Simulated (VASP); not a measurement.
# Li: single point with PBEsol

The system is Li.

```
CELL_PARAMETERS angstrom
-1.75000 1.75000 1.75000
1.75000 -1.75000 1.75000
1.75000 1.75000 -1.75000
ATOMIC_POSITIONS crystal
Li 0.00000 0.00000 0.00000
```

```yaml
Program: VASP 6.6.1
Task: single point
Functional: PBEsol
Potentials_or_basis: VASP PAW PBE potentials, release 64 (Li_sv)
Cutoff: 520 eV
k_mesh: 20 × 20 × 20
Occupations: gaussian, width 0.15 eV
Spin: no spin polarisation
Dipole_correction: no
Further_INCAR_settings: ALGO = Normal; EDIFF = 1e-06; NBANDS = 8
```

| Item | Value |
| --- | --- |
| Band gap on the k mesh | none (metal or under the smearing width) |

Levels at points of the mesh, in eV from the Fermi level:
```csv
k point,band 1,band 2,band 3,band 4
"(0.00, 0.00, 0.00)",-46.02,-3.49,14.05,14.05
"(0.50, 0.00, 0.00)",-46.00,0.25,3.08,9.97
"(0.50, 0.50, 0.50)",-45.99,5.32,5.32,5.32
```

It took 14 s on 1 thread of AMD EPYC 9R45 96-Core Processor (Zen 5), on a shared host, peak memory 0.12 GiB.
